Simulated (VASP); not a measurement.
# MnAu2: the relaxed cell at several levels, part 3 of 5

Wanted: equilibrium cells of MnAu2 at many levels, with their cost. The start is a computed cell from the Materials Project.

VASP 6.6.1, plane waves and PAW; the level of theory is named at each step.

So far. Step 4 (Magnetic order: antiferromagnetic, q = (1/2, 1/2, 1/2)): The energy lies +33.8 meV an atom from the first pattern. The run ends antiferromagnetic with a largest moment of 3.81 μB, and the mesh shows no gap.

## 5. Magnetic order: antiferromagnetic, q = (1/2, 0, 0)

Level of this step: LDA, spin-polarised from an antiferromagnetic start; plane waves and PAW (Mn_pv, Au) (VASP).

Next, a pattern with opposite moments, which needs a doubled cell; q is given in the reciprocal vectors of the primitive cell.

INCAR

```
SYSTEM = MnAu2
PREC = Accurate
ENCUT = 400
EDIFF = 1E-06
NELM = 100
ISMEAR = -1
SIGMA = 0.05
LREAL = .FALSE.
ALGO = Normal
GGA = CA
NBANDS = 46
ISPIN = 2
MAGMOM = 4 -4 0 0 0 0
LASPH = .TRUE.
LMAXMIX = 4
LORBIT = 11
LWAVE = .FALSE.
LCHARG = .FALSE.
KPAR = 8
ISIF = 2
```

POSCAR

```
MnAu2
1.0
   -3.3882358368      3.3882358368      8.7553145972
    1.6941179184     -1.6941179184      4.3776572986
    1.6941179184      1.6941179184     -4.3776572986
Mn Au
2 4
Direct
    0.0000000000      0.0000000000      0.0000000000
    0.5000000000      0.0000000000      0.0000000000
    0.3301638900      0.6603277800      0.0000000000
    0.8301638900      0.6603277800      0.0000000000
    0.1698361100      0.3396722200      0.0000000000
    0.6698361100      0.3396722200      0.0000000000
```

KPOINTS

```
Automatic mesh
0
Gamma
9 9 9
0 0 0
```

PAW data sets: Mn_pv and Au (PBE family, release 64).

The run is started by

```sh
$ mpirun -np 8 vasp_std
```

Log:

```text
[... set-up lines as in an earlier step ...]
 entering main loop
       N       E                     dE             d eps       ncg     rms          rms(c)
DAV:   1     0.595376565928E+03    0.59538E+03   -0.31846E+04 40960   0.138E+03
DAV:   2    -0.699800651208E+01   -0.60237E+03   -0.57075E+03 38892   0.390E+02
DAV:   3    -0.406358751374E+02   -0.33638E+02   -0.32369E+02 41806   0.996E+01
DAV:   4    -0.412565748752E+02   -0.62070E+00   -0.61900E+00 40816   0.138E+01
DAV:   5    -0.412653976392E+02   -0.88228E-02   -0.88219E-02 40872   0.176E+00    0.217E+01
DAV:   6    -0.381541629780E+02    0.31112E+01   -0.20593E+01 38184   0.366E+01    0.159E+01
DAV:   7    -0.376963359123E+02    0.45783E+00   -0.13496E+01 40546   0.426E+01    0.125E+01
DAV:   8    -0.371528609807E+02    0.54347E+00   -0.11969E+00 39934   0.103E+01    0.531E+00
DAV:   9    -0.371228588330E+02    0.30002E-01   -0.30387E-01 43684   0.505E+00    0.219E+00
DAV:  10    -0.371232687740E+02   -0.40994E-03   -0.66254E-02 40130   0.254E+00    0.521E-01
DAV:  11    -0.371232587366E+02    0.10037E-04   -0.68892E-03 44192   0.848E-01    0.115E-01
DAV:  12    -0.371233912577E+02   -0.13252E-03   -0.85635E-04 40366   0.208E-01    0.568E-02
DAV:  13    -0.371233953576E+02   -0.40999E-05   -0.60979E-05 41120   0.416E-02    0.225E-02
DAV:  14    -0.371233939480E+02    0.14097E-05   -0.64311E-06 40798   0.224E-02    0.844E-03
DAV:  15    -0.371233943587E+02   -0.41079E-06   -0.13231E-06 22040   0.892E-03
   1 F= -.37123394E+02 E0= -.37106749E+02  d E =-.332900E-01  mag=    -0.0000
```

Wall time 3.6 min (8 MPI ranks of Intel Xeon 6975P-C (Granite Rapids), shared host); peak memory 7.3 GiB; 26 min of CPU time.

OUTCAR, selected parts (step 5):

```text
   k-points           NKPTS =    205   k-points in BZ     NKDIM =    205   number of bands    NBANDS=     46

   ENCUT  =  400.0 eV  29.40 Ry    5.42 a.u.  16.28  8.14  8.14*2*pi/ulx,y,z

   NELECT =      70.0000    total number of electrons

 E-fermi :   8.4161

 spin component 1
 k-point     1 :       0.0000    0.0000    0.0000
  band No.  band energies     occupation
    ...
     31       6.2757      1.00000
     32       6.4484      1.00000
     33       6.6371      1.00000
     34       6.9290      1.00000
     35       8.1523      0.99492
     36       8.5114      0.12955
     37       8.9155      0.00005
     38       9.4788      0.00000
     39       9.5023      0.00000
     40       9.6183      0.00000
    ...

 k-point     2 :       0.1111   -0.0000    0.0000
  band No.  band energies     occupation
    ...
     31       6.3739      1.00000
     32       6.5383      1.00000
     33       6.8698      1.00000
     34       6.9431      1.00000
     35       8.1494      0.99520
     36       8.6667      0.00662
     37       8.9477      0.00002
     38       9.4996      0.00000
     39       9.5166      0.00000
     40       9.6252      0.00000
    ...

  Total       -6.2486514     -6.4263980     -6.8280164      0.0000000     -0.2180998      0.0000000
  in kB      -99.6042476   -102.4375502   -108.8393944      0.0000000     -3.4765376      0.0000000
  external PRESSURE =    -103.6270641 kB  Pullay stress =       0.0000000 kB

 POSITION                                       TOTAL-FORCE (eV/Angst)
 -----------------------------------------------------------------------------------
      0.00000      0.00000      0.00000         0.000000     -0.000000      0.000000
     -1.69412      1.69412      4.37766        -0.000000     -0.000000      0.000000
      0.00000      0.00000      5.78138        -0.000000      0.008314     -0.028106
     -1.69412      1.69412     10.15903        -0.000000      0.008314     -0.028106
      0.00000      0.00000      2.97394        -0.000000     -0.008314      0.028106
     -1.69412      1.69412      7.35159        -0.000000     -0.008314      0.028106
 -----------------------------------------------------------------------------------
    total drift:                               -0.000000      0.000000     -0.000000

  FREE ENERGIE OF THE ION-ELECTRON SYSTEM (eV)
  ---------------------------------------------------
  free  energy   TOTEN  =       -37.1233943587 eV

  energy  without entropy=      -37.0901044008  energy(sigma->0) =      -37.10674938

 magnetization (x)
# of ion       s       p       d       tot
------------------------------------------
    1        0.020   0.024   3.706   3.751
    2       -0.020  -0.024  -3.706  -3.751
    3       -0.005   0.008  -0.023  -0.019
    4        0.005  -0.008   0.023   0.019
    5        0.005  -0.008   0.023   0.019
    6       -0.005   0.008  -0.023  -0.019
--------------------------------------------------
tot          0.000   0.000   0.000   0.000

[... 15 further parts left out ...]
```

At this level the cell is under a tension of 10.4 GPa, so at these settings it is away from equilibrium.

Numbers from this step:

```yaml
scf_cycles: 15
irreducible_k_points: 205
symmetry_operations: 4
free_energy_toten: -37.12 eV
energy_at_zero_smearing: -37.11 eV
fermi_energy: 8.416 eV
pressure: -10.36 GPa
```

Spin moment in the PAW sphere by atom:

| atom | spin moment in the PAW sphere (μB) |
| --- | --- |
| Mn1 | 3.75 |
| Mn2 | -3.75 |
| Au3 | -0.02 |
| Au4 | 0.02 |
| Au5 | 0.02 |
| Au6 | -0.02 |

The energy lies +48.0 meV an atom from the first pattern. The run ends antiferromagnetic with a largest moment of 3.75 μB, and the mesh shows no gap.

## 6. The orders side by side

This step: collinear orders at LDA; plane waves and PAW (VASP 6.6.1).

This step runs nothing: it gathers the runs above.

Patterns, by row:

| start | atoms | energy less that of the first (meV/atom) | largest site moment (μB) | end state |
| --- | --- | --- | --- | --- |
| ferromagnetic | 3 | 0 | 3.75 | ferromagnetic |
| antiferromagnetic, q = (0, 0, 1/2) | 6 | 59.5 | 3.75 | antiferromagnetic |
| antiferromagnetic, q = (1/2, 1/2, 1/2) | 6 | 33.8 | 3.81 | antiferromagnetic |
| antiferromagnetic, q = (1/2, 0, 0) | 6 | 48 | 3.75 | antiferromagnetic |

The session goes on in the lowest magnetic state found: ferromagnetic. The next one lies 33.8 meV an atom higher.

## 7. Relaxation with LDA

This step: LDA, spin-polarised from a ferromagnetic start; plane waves and PAW (Mn_pv, Au) (VASP 6.6.1).

System of this step: MnAu2. It takes space group I4/mmm (No. 139, tetragonal). The conventional cell has a = 3.388 Å, b = 3.388 Å, c = 8.755 Å, α = 90.00°, β = 90.00°, γ = 90.00°. Mn has 10 Au at 2.78 to 2.97 Å nearest. Au has 5 Mn at 2.78 to 2.97 Å and 5 Au at 2.81 to 2.86 Å nearest. Farther neighbours are not listed.

Properties are meant for the cell that this level of theory prefers, so cell and atoms are relaxed first (ISIF = 3) until forces and stress are small; EDIFFG sets the threshold.

INCAR

```
SYSTEM = MnAu2
PREC = Accurate
ENCUT = 520
EDIFF = 1E-06
NELM = 100
ISMEAR = -1
SIGMA = 0.05
LREAL = .FALSE.
ALGO = Normal
GGA = CA
NBANDS = 28
ISPIN = 2
MAGMOM = 3.75 0.05 0.05
LASPH = .TRUE.
LMAXMIX = 4
LORBIT = 11
LWAVE = .FALSE.
LCHARG = .FALSE.
KPAR = 8
IBRION = 2
NSW = 60
ISIF = 3
EDIFFG = -0.01
```

POSCAR

```
MnAu2
1.0
   -1.6941179184      1.6941179184      4.3776572986
    1.6941179184     -1.6941179184      4.3776572986
    1.6941179184      1.6941179184     -4.3776572986
Mn Au
1 2
Direct
    0.0000000000      0.0000000000      0.0000000000
    0.6603277800      0.6603277800      0.0000000000
    0.3396722200      0.3396722200      0.0000000000
```

KPOINTS is that of step 5.

The run is started by

```sh
$ mpirun -np 8 vasp_std
```

Log:

```text
[banner, memory and clock lines left out]
running    8 mpi-ranks, on    1 nodes
 distrk:  each k-point on    1 cores,    8 groups
 distr:  one band on    1 cores,    1 groups

 POSCAR found type information on POSCAR MnAu
 POSCAR found :  2 types and       3 ions
 [... a notice as in an earlier step ...]

 [... a notice as in an earlier step ...]

 LDA part: xc-table for (Slater(with rela. corr.)+CA(PZ))
 , standard interpolation
 POSCAR, INCAR and KPOINTS ok, starting setup
 FFT: planning ... GRIDC
 FFT: planning ... GRID_SOFT
 FFT: planning ... GRID
 WAVECAR not read
 entering main loop
       N       E                     dE             d eps       ncg     rms          rms(c)
DAV:   1     0.295216587243E+03    0.29522E+03   -0.18141E+04  8456   0.133E+03
DAV:   2    -0.899338495597E+01   -0.30421E+03   -0.28578E+03  8528   0.357E+02
DAV:   3    -0.206165541592E+02   -0.11623E+02   -0.11416E+02  9352   0.775E+01
DAV:   4    -0.207416739675E+02   -0.12512E+00   -0.12505E+00  9344   0.780E+00
DAV:   5    -0.207438815542E+02   -0.22076E-02   -0.22076E-02  9108   0.105E+00    0.152E+01
DAV:   6    -0.191784371728E+02    0.15654E+01   -0.72920E+00  8956   0.289E+01    0.110E+01
DAV:   7    -0.189399766500E+02    0.23846E+00   -0.22644E+00  9068   0.304E+01    0.854E+00
DAV:   8    -0.187100570151E+02    0.22992E+00   -0.41752E-01  9048   0.739E+00    0.370E+00
DAV:   9    -0.186935023961E+02    0.16555E-01   -0.58882E-02 10028   0.282E+00    0.168E+00
DAV:  10    -0.186967986135E+02   -0.32962E-02   -0.13330E-02  9004   0.119E+00    0.423E-01
DAV:  11    -0.186971571885E+02   -0.35858E-03   -0.26985E-03  9272   0.679E-01    0.101E-01
DAV:  12    -0.186972169903E+02   -0.59802E-04   -0.29115E-04  9064   0.137E-01    0.412E-02
DAV:  13    -0.186972142213E+02    0.27690E-05   -0.13831E-05  9272   0.254E-02    0.168E-02
DAV:  14    -0.186972131410E+02    0.10803E-05   -0.17257E-06  7224   0.156E-02    0.478E-03
DAV:  15    -0.186972132526E+02   -0.11158E-06   -0.64455E-07  4628   0.675E-03
   1 F= -.18697213E+02 E0= -.18692689E+02  d E =-.186972E+02  mag=     3.9831
 curvature:   0.00 expect dE= 0.000E+00 dE for cont linesearch  0.000E+00
 trial: gam= 0.00000 g(F)=  0.221E-04 g(S)=  0.549E+00 ort = 0.000E+00 (trialstep = 0.100E+01)
 search vector abs. value=  0.549E+00
 bond charge predicted
       N       E                     dE             d eps       ncg     rms          rms(c)
DAV:   1    -0.334909479169E+02   -0.14794E+02   -0.19608E+02  9076   0.129E+02    0.356E+01
DAV:   2    -0.240822192458E+02    0.94087E+01   -0.46307E+01  8796   0.790E+01    0.307E+01
DAV:   3    -0.214316213422E+02    0.26506E+01   -0.43552E+01  9096   0.111E+02    0.203E+01
DAV:   4    -0.183110845956E+02    0.31205E+01   -0.61143E+00  9020   0.207E+01    0.103E+01
DAV:   5    -0.184795065915E+02   -0.16842E+00   -0.53888E-01  9620   0.566E+00    0.681E+00
DAV:   6    -0.186258248162E+02   -0.14632E+00   -0.23506E-01  9348   0.454E+00    0.189E+00
DAV:   7    -0.186117198429E+02    0.14105E-01   -0.35799E-02  9944   0.170E+00    0.953E-01
DAV:   8    -0.186084815034E+02    0.32383E-02   -0.38737E-03  9300   0.646E-01    0.504E-01
DAV:   9    -0.186086347672E+02   -0.15326E-03   -0.26371E-03  9224   0.495E-01    0.156E-01
DAV:  10    -0.186085678363E+02    0.66931E-04   -0.31471E-04  9120   0.219E-01    0.606E-02
DAV:  11    -0.186085621916E+02    0.56448E-05   -0.23021E-05 10228   0.588E-02    0.231E-02
DAV:  12    -0.186085585361E+02    0.36555E-05   -0.98059E-06  9056   0.366E-02    0.174E-02
DAV:  13    -0.186085599113E+02   -0.13753E-05   -0.10077E-06  6172   0.115E-02    0.639E-03
DAV:  14    -0.186085595318E+02    0.37956E-06   -0.43483E-07  4372   0.956E-03
   2 F= -.18608560E+02 E0= -.18604482E+02  d E =0.886537E-01  mag=     3.6478
[... from here on, the cycles between the ionic steps are left out ...]
   3 F= -.18834310E+02 E0= -.18829566E+02  d E =-.137097E+00  mag=     3.8208
   4 F= -.18834378E+02 E0= -.18829649E+02  d E =-.137165E+00  mag=     3.8176
   5 F= -.18834326E+02 E0= -.18829610E+02  d E =-.137112E+00  mag=     3.8145
   6 F= -.18834790E+02 E0= -.18830102E+02  d E =-.464343E-03  mag=     3.8122
   7 F= -.18834796E+02 E0= -.18830113E+02  d E =-.470152E-03  mag=     3.8119
   8 F= -.18834851E+02 E0= -.18830145E+02  d E =-.549879E-04  mag=     3.8185
   9 F= -.18834909E+02 E0= -.18830214E+02  d E =-.113254E-03  mag=     3.8157
  10 F= -.18834905E+02 E0= -.18830211E+02  d E =-.109054E-03  mag=     3.8150
  11 F= -.18834908E+02 E0= -.18830213E+02  d E =-.111935E-03  mag=     3.8152
  12 F= -.18834909E+02 E0= -.18830213E+02  d E =-.112909E-03  mag=     3.8155
  13 F= -.18834987E+02 E0= -.18830291E+02  d E =-.785100E-04  mag=     3.8154
  14 F= -.18834998E+02 E0= -.18830297E+02  d E =-.895824E-04  mag=     3.8154
  15 F= -.18834999E+02 E0= -.18830298E+02  d E =-.903529E-04  mag=     3.8154
  16 F= -.18834997E+02 E0= -.18830299E+02  d E =-.879043E-04  mag=     3.8154
  17 F= -.18834998E+02 E0= -.18830299E+02  d E =-.893420E-04  mag=     3.8154
  18 F= -.18834999E+02 E0= -.18830299E+02  d E =-.900943E-04  mag=     3.8154
  19 F= -.18834999E+02 E0= -.18830299E+02  d E =-.901623E-04  mag=     3.8154
 curvature:  -0.74 expect dE=-0.151E-04 dE for cont linesearch -0.155E-06
 ZBRENT: accuracy reached
 trial: gam= 0.17266 g(F)=  0.199E-04 g(S)=  0.373E-06 ort = 0.607E-05 (trialstep = 0.940E+00)
 search vector abs. value=  0.277E-04
 bond charge predicted
       N       E                     dE             d eps       ncg     rms          rms(c)
DAV:   1    -0.188350366899E+02   -0.37435E-04   -0.62538E-03  8700   0.389E-01    0.349E-02
DAV:   2    -0.188350204355E+02    0.16254E-04   -0.77321E-05  9176   0.685E-02    0.197E-02
DAV:   3    -0.188350125763E+02    0.78592E-05   -0.10151E-05 10016   0.307E-02    0.158E-02
DAV:   4    -0.188350114823E+02    0.10941E-05   -0.30917E-06  7768   0.242E-02    0.544E-03
DAV:   5    -0.188350114420E+02    0.40241E-07   -0.38818E-07  4288   0.750E-03
  20 F= -.18835011E+02 E0= -.18830313E+02  d E =-.125669E-04  mag=     3.8152
 trial-energy change:   -0.000013  1 .order   -0.000014   -0.000020   -0.000007
 step:   1.4817(harm=  1.4817)  dis= 0.00101  next Energy=   -18.835015 (dE=-0.158E-04)
 reached required accuracy - stopping structural energy minimisation
```

It took 5.6 min on 8 MPI ranks; peak memory 3 GiB; 41 min of CPU time.

OUTCAR, selected parts (step 7):

```text
   ENCUT  =  520.0 eV  38.22 Ry    6.18 a.u.   9.28  9.28  9.28*2*pi/ulx,y,z

   NELECT =      35.0000    total number of electrons

 E-fermi :   9.4490

 spin component 1
 k-point     1 :       0.0000    0.0000    0.0000
  band No.  band energies     occupation
    ...
     15       6.6134      1.00000
     16       7.2109      1.00000
     17       7.2109      1.00000
     18       7.6557      1.00000
     19       8.0464      1.00000
     20      12.0365      0.00000
     21      12.2877      0.00000
     22      19.0312      0.00000
     23      19.0312      0.00000
     24      19.4543      0.00000
    ...

 k-point     2 :       0.1111   -0.0000    0.0000
  band No.  band energies     occupation
    ...
     15       6.6707      1.00000
     16       7.1846      1.00000
     17       7.6080      1.00000
     18       7.6264      1.00000
     19       8.1897      1.00000
     20      11.5459      0.00000
     21      13.2597      0.00000
     22      16.5847      0.00000
     23      17.9581      0.00000
     24      18.6115      0.00000
    ...

  Total       -0.0075968     -0.0075968     -0.0099416      0.0000000     -0.0000000     -0.0000000
  in kB       -0.2616695     -0.2616695     -0.3424343      0.0000000     -0.0000000     -0.0000000
  external PRESSURE =      -0.2885911 kB  Pullay stress =       0.0000000 kB

 POSITION                                       TOTAL-FORCE (eV/Angst)
 -----------------------------------------------------------------------------------
      0.00000      0.00000      0.00000         0.000000      0.000000      0.000000
      0.00000      0.00000      5.61501        -0.000000     -0.000000      0.005151
      0.00000      0.00000      2.87944        -0.000000     -0.000000     -0.005151
 -----------------------------------------------------------------------------------
    total drift:                                0.000000      0.000000     -0.000000

  FREE ENERGIE OF THE ION-ELECTRON SYSTEM (eV)
  ---------------------------------------------------
  free  energy   TOTEN  =       -18.8350114420 eV

  energy  without entropy=      -18.8256138422  energy(sigma->0) =      -18.83031264

 reached required accuracy - stopping structural energy minimisation

 magnetization (x)
# of ion       s       p       d       tot
------------------------------------------
    1        0.018   0.010   3.569   3.597
    2       -0.030  -0.022   0.104   0.052
    3       -0.030  -0.022   0.104   0.052
--------------------------------------------------
tot         -0.042  -0.035   3.778   3.701

[... 5 parts as in an earlier step ...]

[... 16 further parts left out ...]
```

CONTCAR:

```
MnAu2
   1.00000000000000
    -1.6546726563628191    1.6546726563628191    4.2472223283825761
     1.6546726563628191   -1.6546726563628191    4.2472223283825761
     1.6546726563628191    1.6546726563628191   -4.2472223283825761
  Mn              Au
     1     2
Direct
     0.0000000000000000    0.0000000000000000    0.0000000000000000
     0.6610213889767852    0.6610213889767852    0.0000000000000000
     0.3389786110232150    0.3389786110232150    0.0000000000000000
```

The magnetic order is the lowest of the few collinear ones that converged above; longer or canted patterns were not tried. The run keeps the 16 symmetry operations of its start, so it cannot find a distortion of lower symmetry.

The steps of the relaxation:

| step | energy less that of the first step (eV) | largest force (eV/Å) | pressure (GPa) | volume (Å³) |
| --- | --- | --- | --- | --- |
| 1 | 0.0000 | 0.0151 | -10.74 | 50.26 |
| 2 | 0.0887 | 0.2534 | 19.93 | 42.52 |
| 3 | -0.1371 | 0.0943 | -0.29 | 46.58 |
| 4 | -0.1372 | 0.0970 | -0.12 | 46.51 |
| 5 | -0.1371 | 0.0996 | 0.15 | 46.44 |
| 6 | -0.1376 | 0.0164 | 0.24 | 46.43 |
| 7 | -0.1376 | 0.0008 | 0.28 | 46.42 |
| 8 | -0.1376 | 0.0137 | -0.31 | 46.59 |
| 9 | -0.1377 | 0.0079 | -0.16 | 46.52 |
| 10 | -0.1377 | 0.0061 | 0.00 | 46.50 |
| 11 | -0.1377 | 0.0073 | -0.05 | 46.51 |
| 12 | -0.1377 | 0.0077 | -0.07 | 46.51 |
| 13 | -0.1378 | 0.0064 | -0.02 | 46.51 |
| 14 | -0.1378 | 0.0159 | 0.00 | 46.52 |
| 15 | -0.1378 | 0.0148 | -0.01 | 46.52 |
| 16 | -0.1378 | 0.0107 | -0.04 | 46.51 |
| 17 | -0.1378 | 0.0121 | -0.04 | 46.52 |
| 18 | -0.1378 | 0.0136 | -0.04 | 46.52 |
| 19 | -0.1378 | 0.0144 | 0.00 | 46.52 |
| 20 | -0.1378 | 0.0052 | -0.03 | 46.51 |

| conventional cell, symmetrised | before | after | change |
| --- | --- | --- | --- |
| a (Å) | 3.388 | 3.309 | -2.3 % |
| b (Å) | 3.388 | 3.309 | -2.3 % |
| c (Å) | 8.755 | 8.494 | -3.0 % |
| volume (Å³/atom) | 16.75 | 15.50 | -7.4 % |

Final coordinates:

```
Mn Au
1.0
    -1.65467    1.65467    4.24722
     1.65467   -1.65467    4.24722
     1.65467    1.65467   -4.24722
Mn Au
1 2
Cartesian
  0.0000 0.0000 0.0000
  0.0000 0.0000 5.6150
  0.0000 0.0000 2.8794
```

This step gave:

- electrons: 35
- bands: 28
- irreducible k-points: 75
- symmetry operations: 16
- free energy (TOTEN): -18.84 eV
- energy at zero smearing: -18.83 eV
- Fermi energy: 9.449 eV
- pressure: -0.02886 GPa
- moment of the cell, from the last line of the log: 3.815 μB
- SCF cycles over all ionic steps: 121

Spin moment in the PAW sphere by atom:

| atom | spin moment in the PAW sphere (μB) |
| --- | --- |
| Mn1 | 3.60 |
| Au2 | 0.05 |
| Au3 | 0.05 |

It ends with a largest force of 0.005 eV/Å and a pressure of -0.03 GPa. The conventional cell has a = 3.309 and c = 8.494 Å. The largest moment is 3.60 μB.

(Continued in part 4 of 5.)

[Lines on the potential files, build, host, timing and source positions are cut from VASP's logs without a mark.]

[Logs are printed without paths, hosts, clocks, repeated set-up lines and the standing remarks that a program may print on its own settings, such as how far it seeks lower states.]

[Hosts, paths, dates, database ids (printed as entryN), source tags and the programs' standing remarks are cut or masked in the printed files.]

[A measured line is paired with the nearest computed mode of its activity, which favours agreement.]

[In band tables of VASP the shares of atoms and orbitals are scaled to a sum of 1 inside the atoms' spheres.]
